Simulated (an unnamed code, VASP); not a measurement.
# CuRh2O4: VASP beside the unnamed code

Wanted: the spread between two codes on one cell, functional and k mesh.

Method: plane waves, with VASP 6.6.1 beside it; single point at PBE, DFT+U, in the unnamed code.

### Step 1. Set-up

The structure is tetragonal, space group I4_1/amd (No. 141). The conventional cell has a = 6.176 Å, b = 6.176 Å, c = 7.901 Å, α = 90.00°, β = 90.00°, γ = 90.00°. Nearest to Cu lie 4 O at 1.96 Å. Nearest to Rh lie 6 O at 2.05 Å. O has 1 Cu at 1.96 Å and 3 Rh at 2.05 Å nearest. Farther neighbours and most contacts between anions are not listed.

Structure file:

```xyz
14
Lattice="-3.0878 3.0878 3.9503 3.0878 -3.0878 3.9503 3.0878 3.0878 -3.9503" Properties=species:S:1:pos:R:3 pbc="T T T"
Cu    0.0000    0.0000    0.0000
Cu    0.0000    3.0878    1.9751
Rh    0.0000    1.5439    4.9379
Rh    1.5439    0.0000    2.9627
Rh    3.0878    1.5439    0.9876
Rh    1.5439    3.0878   -0.9876
O     0.0000    1.3543    2.8940
O     1.7335    0.0000    0.9188
O     3.0878    1.7335   -1.0563
O     4.4421    0.0000    0.9188
O     3.0878   -1.3543    3.0315
O     1.7335    3.0878    1.0563
O     3.0878    1.3543    3.0315
O     1.3543    0.0000    5.0066
```

### Step 2. VASP: single point, PBE, DFT+U

A single point gives forces, pressure and levels at one fixed geometry, so differences don't come from the geometry; what else differs is listed under the comparison.

Lines of VASP's logs that name or quote its potential files are left out.

File INCAR:

```
SYSTEM = CuRh2O4
PREC = Normal
ENCUT = 480
EDIFF = 1E-06
NELM = 150
ISMEAR = -1
SIGMA = 0.1
LREAL = .FALSE.
ALGO = Normal
GGA = PE
NBANDS = 87
ISPIN = 2
MAGMOM = 1 1 1 -1 1 -1 0 0 0 0 0 0 0 0
LDAU = .TRUE.
LDAUTYPE = 2
LDAUL = 2 2 -1
LDAUU = 6 2 0
LDAUJ = 0 0 0
LDAUPRINT = 1
LASPH = .TRUE.
LMAXMIX = 4
LORBIT = 11
LWAVE = .FALSE.
LCHARG = .FALSE.
KPAR = 4
AMIX = 0.2
BMIX = 1E-04
AMIX_MAG = 0.8
BMIX_MAG = 1E-04
```

File POSCAR:

```
CuRh2O4
1.0
   -3.0878000000      3.0878000000      3.9503000000
    3.0878000000     -3.0878000000      3.9503000000
    3.0878000000      3.0878000000     -3.9503000000
Cu Rh O
2 4 8
Direct
    0.0000000000      0.0000000000      0.0000000000
    0.7500000000      0.2500000000      0.5000000000
    0.8750000000      0.6250000000      0.2500000000
    0.3750000000      0.6250000000      0.2500000000
    0.3750000000      0.6250000000      0.7500000000
    0.3750000000      0.1250000000      0.7500000000
    0.5856000000      0.3663000000      0.2193000000
    0.1163000000      0.3970000000      0.2807000000
    0.1470000000      0.3663000000      0.7807000000
    0.1163000000      0.8356000000      0.7193000000
    0.1644000000      0.8837000000      0.2807000000
    0.6337000000      0.4144000000      0.7807000000
    0.6030000000      0.8837000000      0.7193000000
    0.6337000000      0.8530000000      0.2193000000
```

File KPOINTS:

```
Automatic mesh
0
Gamma
6 6 6
0 0 0
```

Potentials, in the order of the species: Cu, Rh_pv and O (PBE family, release 64).

On the command line:

```sh
mpirun -np 4 vasp_std
```

Numbers of over 12 decimals in the logs are rounded to 6 here.

The log of the run:

```text
[banner, memory and clock lines left out]
running    4 mpi-ranks, on    1 nodes
 distrk:  each k-point on    1 cores,    4 groups
 distr:  one band on    1 cores,    1 groups

 POSCAR found type information on POSCAR CuRhO
 POSCAR found :  3 types and      14 ions
 LDA part: xc-table for (Slater+PW92), standard interpolation
 POSCAR, INCAR and KPOINTS ok, starting setup
 FFT: planning ... GRIDC
 FFT: planning ... GRID_SOFT
 FFT: planning ... GRID
 WAVECAR not read
 entering main loop
       N       E                     dE             d eps       ncg     rms          rms(c)
DAV:   1     0.187009086170E+04    0.18701E+04   -0.64187E+04 16859   0.183E+03
DAV:   2     0.171971730730E+03   -0.16981E+04   -0.15716E+04 17077   0.567E+02
DAV:   3    -0.685492964778E+02   -0.24052E+03   -0.21742E+03 16732   0.199E+02
DAV:   4    -0.849680005085E+02   -0.16419E+02   -0.15773E+02 19456   0.569E+01
DAV:   5    -0.855611810191E+02   -0.59318E+00   -0.59061E+00 19014   0.114E+01    0.512E+01
DAV:   6    -0.759726557602E+02    0.95885E+01   -0.22539E+01 22815   0.324E+01    0.340E+01
DAV:   7    -0.756584438334E+02    0.31421E+00   -0.12217E+01 23753   0.687E+01    0.274E+01
DAV:   8    -0.755080367387E+02    0.15041E+00   -0.35335E+00 23626   0.253E+01    0.195E+01
DAV:   9    -0.768080931428E+02   -0.13001E+01   -0.38812E+00 20376   0.485E+01    0.123E+01
DAV:  10    -0.760383977228E+02    0.76970E+00   -0.24413E+00 21712   0.431E+01    0.389E+00
DAV:  11    -0.760555382908E+02   -0.17141E-01   -0.63288E-01 24896   0.149E+01    0.158E+00
DAV:  12    -0.760933989355E+02   -0.37861E-01   -0.11924E-01 23676   0.224E+00    0.927E-01
DAV:  13    -0.761243090119E+02   -0.30910E-01   -0.19874E-02 23632   0.192E+00    0.723E-01
DAV:  14    -0.761333291951E+02   -0.90202E-02   -0.50863E-03 24697   0.121E+00    0.784E-01
DAV:  15    -0.761360600795E+02   -0.27309E-02   -0.16516E-02 24553   0.453E+00    0.434E-01
DAV:  16    -0.761355705845E+02    0.48950E-03   -0.16734E-02 25696   0.191E+00    0.136E-01
DAV:  17    -0.761357555185E+02   -0.18493E-03   -0.26720E-03 22905   0.305E-01    0.988E-02
DAV:  18    -0.761357789927E+02   -0.23474E-04   -0.46251E-04 24152   0.247E-01    0.607E-02
DAV:  19    -0.761357942551E+02   -0.15262E-04   -0.13256E-04 25778   0.317E-01    0.245E-02
DAV:  20    -0.761358033339E+02   -0.90788E-05   -0.80285E-05 22771   0.697E-02    0.118E-02
DAV:  21    -0.761358078389E+02   -0.45050E-05   -0.69784E-06 19473   0.763E-02    0.131E-02
DAV:  22    -0.761358086106E+02   -0.77168E-06   -0.56022E-06 17867   0.174E-02
   1 F= -.76135809E+02 E0= -.76104280E+02  d E =-.630566E-01  mag=     1.9275
```

Hardware: 4 MPI ranks of Intel Xeon Platinum 8488C (Sapphire Rapids), shared host.

Parts of OUTCAR (step 2):

```text
ion  position               nearest neighbor table
   1  0.000  0.000  0.000-   8 1.96  13 1.96  11 1.96  10 1.96
   2  0.750  0.250  0.500-   9 1.96  14 1.96  12 1.96   7 1.96
   3  0.875  0.625  0.250-   7 2.05  11 2.05  10 2.05  12 2.05   8 2.05  14 2.05   4 2.94   6 2.94
                             4 2.94   6 2.94   5 3.09   5 3.09
   4  0.375  0.625  0.250-   8 2.05  14 2.05  13 2.05   9 2.05   7 2.05  11 2.05   3 2.94   5 2.94
                             5 2.94   3 2.94   6 3.09   6 3.09
   5  0.375  0.625  0.750-   9 2.05  13 2.05   8 2.05  14 2.05  10 2.05  12 2.05   4 2.94   6 2.94
                             4 2.94   6 2.94   3 3.09   3 3.09
   6  0.375  0.125  0.750-  10 2.05  12 2.05  11 2.05   7 2.05   9 2.05  13 2.05   3 2.94   5 2.94
                             5 2.94   3 2.94   4 3.09   4 3.09
   7  0.586  0.366  0.219-   2 1.96   3 2.05   4 2.05   6 2.05
   8  0.116  0.397  0.281-   1 1.96   4 2.05   5 2.05   3 2.05
   9  0.147  0.366  0.781-   2 1.96   5 2.05   4 2.05   6 2.05
  10  0.116  0.836  0.719-   1 1.96   6 2.05   5 2.05   3 2.05
  11  0.164  0.884  0.281-   1 1.96   3 2.05   4 2.05   6 2.05
  12  0.634  0.414  0.781-   2 1.96   6 2.05   5 2.05   3 2.05
  13  0.603  0.884  0.719-   1 1.96   5 2.05   4 2.05   6 2.05
  14  0.634  0.853  0.219-   2 1.96   4 2.05   5 2.05   3 2.05

  LATTYP: Found a body centered tetragonal cell.
 ALAT       =     6.1756000000
 C/A-ratio  =     1.2793250858

 Subroutine GETGRP returns: Found 16 space group operations
 (whereof  8 operations were pure point group operations)

The static configuration has the point symmetry D_2d.
 The point group associated with its full space group is D_4h.

 Found     46 irreducible k-points:

   k-points           NKPTS =     46   k-points in BZ     NKDIM =     46   number of bands    NBANDS=     87

   dimension x,y,z NGX =    32 NGY =   32 NGZ =   32
   dimension x,y,z NGXF=    64 NGYF=   64 NGZF=   64

   ENCUT  =  480.0 eV  35.28 Ry    5.94 a.u.  10.52 10.52 10.52*2*pi/ulx,y,z

   NELECT =     130.0000    total number of electrons

 k-points in reciprocal lattice and weights: Automatic mesh
   0.00000000  0.00000000  0.00000000       0.005
   0.16666667  0.00000000 -0.00000000       0.019
   0.00000000  0.16666667 -0.00000000       0.019
   0.33333333  0.00000000  0.00000000       0.019
   0.00000000  0.33333333  0.00000000       0.019
   0.50000000 -0.00000000  0.00000000       0.009
  -0.00000000  0.50000000  0.00000000       0.009
   0.16666667  0.16666667 -0.00000000       0.037
   0.33333333  0.16666667 -0.00000000       0.037
[...]
-0.33333333 -0.33333333  0.33333333       0.009
   0.50000000  0.50000000  0.50000000       0.005

atom =   1  type =  1  l = 2

 onsite density matrix

spin component  1

  0.9747  0.0000  0.0000  0.0000  0.0000
  0.0000  0.9801  0.0000  0.0000  0.0000
  0.0000  0.0000  0.9729  0.0000 -0.0000
  0.0000  0.0000  0.0000  0.9801  0.0000
  0.0000  0.0000 -0.0000  0.0000  0.9998

spin component  2

  0.9737  0.0000  0.0000  0.0000  0.0000
  0.0000  0.9778  0.0000  0.0000  0.0000
  0.0000  0.0000  0.9706  0.0000 -0.0000
  0.0000  0.0000  0.0000  0.9778  0.0000
  0.0000  0.0000 -0.0000  0.0000  0.4051

 occupancies and eigenvectors

[...]
o =  0.9285  v = -0.0894 -0.9960 -0.0000  0.0000 -0.0000  0.0000  0.0000  0.0000  0.0000  0.0000      0.0000  0.0000  0.0000  0.0000  0.0000  0.0000  0.0000  0.0000  0.0000  0.0000

 average (electrostatic) potential at core
       1 -64.1676       2 -64.1676       3 -75.8623       4 -75.8622       5 -75.8623
       6 -75.8622       7 -69.3967       8 -69.3967       9 -69.3967      10 -69.3967
      11 -69.3967      12 -69.3967      13 -69.3967      14 -69.3967

 E-fermi :   6.5196

 spin component 1
 k-point     1 :       0.0000    0.0000    0.0000
  band No.  band energies     occupation
    ...
     62       5.2027      1.00000
     63       5.6471      0.99984
     64       5.8856      0.99824
     65       5.8857      0.99824
     66       6.2270      0.94912
     67       8.9865      0.00000
     68       8.9866      0.00000
     69       9.2174      0.00000
     70       9.3372      0.00000
     71       9.4022      0.00000
    ...

 k-point     2 :       0.1667    0.0000   -0.0000
  band No.  band energies     occupation
    ...
     62       5.3002      0.99999
     63       5.6471      0.99984
     64       5.8455      0.99882
     65       5.8894      0.99817
     66       6.1939      0.96293
     67       8.8978      0.00000
     68       8.9495      0.00000
     69       9.1587      0.00000
     70       9.2672      0.00000
     71       9.3208      0.00000
    ...

 k-point     3 :       0.0000    0.1667   -0.0000
  band No.  band energies     occupation
    ...
     62       5.3003      0.99999
     63       5.6471      0.99984
     64       5.8456      0.99882
     65       5.8893      0.99817
     66       6.1939      0.96293
     67       8.8977      0.00000
     68       8.9496      0.00000
     69       9.1587      0.00000
     70       9.2672      0.00000
     71       9.3209      0.00000
    ...

 k-point     4 :       0.3333    0.0000    0.0000
  band No.  band energies     occupation
    ...
     62       5.4951      0.99996
     63       5.6043      0.99989
     64       5.7961      0.99928
     65       5.8651      0.99856
     66       6.1183      0.98223
     67       8.7305      0.00000
     68       8.8754      0.00000
     69       9.0267      0.00000
     70       9.0726      0.00000
     71       9.1793      0.00000
    ...

 k-point     5 :       0.0000    0.3333    0.0000
  band No.  band energies     occupation
    ...
     62       5.4951      0.99996
     63       5.6044      0.99989
     64       5.7962      0.99928
     65       5.8650      0.99857
     66       6.1183      0.98224
     67       8.7305      0.00000
     68       8.8755      0.00000
     69       9.0267      0.00000
     70       9.0726      0.00000
     71       9.1793      0.00000
    ...

 k-point     6 :       0.5000   -0.0000    0.0000
  band No.  band energies     occupation
    ...
     62       5.5343      0.99995
     63       5.5640      0.99993
     64       5.7946      0.99929
     65       5.8111      0.99916
     66       6.0781      0.98805
     67       8.6589      0.00000
     68       8.8489      0.00000
     69       8.9518      0.00000
     70       8.9704      0.00000
     71       9.0291      0.00000
    ...

  Total        3.8912347      3.8906941      4.3337832      0.0000000      0.0000000      0.0000000
  in kB       41.3818227     41.3760736     46.0881597      0.0000000      0.0000000      0.0000000
  external PRESSURE =      42.9486854 kB  Pullay stress =       0.0000000 kB

  energy-cutoff  :      480.00
  volume of cell :      150.66
      direct lattice vectors                 reciprocal lattice vectors
    -3.087800000  3.087800000  3.950300000     0.000000000  0.161927586  0.126572665
     3.087800000 -3.087800000  3.950300000     0.161927586  0.000000000  0.126572665
     3.087800000  3.087800000 -3.950300000     0.161927586  0.161927586  0.000000000

 POSITION                                       TOTAL-FORCE (eV/Angst)
 -----------------------------------------------------------------------------------
      0.00000      0.00000      0.00000        -0.000000      0.000000     -0.000005
     -0.00000      3.08780      1.97515        -0.000000     -0.000000      0.000005
      0.00000      1.54390      4.93788        -0.000000      0.000000     -0.000000
      1.54390      0.00000      2.96272        -0.000000     -0.000000     -0.000000
      3.08780      1.54390      0.98758        -0.000000      0.000000     -0.000000
      1.54390      3.08780     -0.98757        -0.000000      0.000000     -0.000000
      0.00000      1.35431      2.89399        -0.000000     -0.339190      0.156930
      1.73349      0.00000      0.91884         0.339210      0.000000      0.156927
      3.08780      1.73349     -1.05631        -0.000000      0.339190      0.156930
      4.44211     -0.00000      0.91884        -0.339210     -0.000000      0.156927
      3.08780     -1.35431      3.03146        -0.000000      0.339190     -0.156930
      1.73349      3.08780      1.05631         0.339210      0.000000     -0.156927
      3.08780      1.35431      3.03146        -0.000000     -0.339190     -0.156930
      1.35431     -0.00000      5.00661        -0.339210      0.000000     -0.156927
 -----------------------------------------------------------------------------------
    total drift:                                0.000000     -0.000000      0.000000

  FREE ENERGIE OF THE ION-ELECTRON SYSTEM (eV)
  ---------------------------------------------------
  free  energy   TOTEN  =       -76.1358086106 eV

  energy  without entropy=      -76.0727519957  energy(sigma->0) =      -76.10428030

 total charge
# of ion       s       p       d       tot
------------------------------------------
    1        0.338   0.366   9.191   9.895
    2        0.338   0.366   9.191   9.895
    3        0.328   6.310   7.063  13.701
    4        0.328   6.310   7.063  13.701
    5        0.328   6.310   7.063  13.701
    6        0.328   6.310   7.063  13.701
    7        1.560   3.423   0.000   4.984
    8        1.560   3.423   0.000   4.984
    9        1.560   3.423   0.000   4.984
   10        1.560   3.423   0.000   4.984
   11        1.560   3.423   0.000   4.984
   12        1.560   3.423   0.000   4.984
   13        1.560   3.423   0.000   4.984
   14        1.560   3.423   0.000   4.984
--------------------------------------------------
tot         14.471  53.357  46.636 114.463

 magnetization (x)
# of ion       s       p       d       tot
------------------------------------------
    1       -0.000   0.009   0.603   0.611
    2       -0.000   0.009   0.603   0.611
    3        0.002   0.002   0.066   0.070
    4        0.002   0.002   0.065   0.070
    5        0.002   0.002   0.066   0.070
    6        0.002   0.002   0.065   0.070
    7        0.003   0.046   0.000   0.049
    8        0.003   0.046   0.000   0.049
    9        0.003   0.046   0.000   0.049
   10        0.003   0.046   0.000   0.049
   11        0.003   0.046   0.000   0.049
   12        0.003   0.046   0.000   0.049
   13        0.003   0.046   0.000   0.049
   14        0.003   0.046   0.000   0.049
--------------------------------------------------
tot          0.029   0.398   1.468   1.894

[... 6 further parts left out ...]
```

The magnetic state follows from one typed start and may not be the lowest.

(Continued in part 2 of 2.)

[Lines on the potential files, build, host, timing and source positions are cut from VASP's logs without a mark.]

[Logs are printed without paths, hosts, clocks, repeated set-up lines and the standing remarks that a program may print on its own settings, such as how far it seeks lower states.]

[Hosts, paths, dates, database ids (printed as entryN), source tags and the programs' standing remarks are cut or masked in the printed files.]
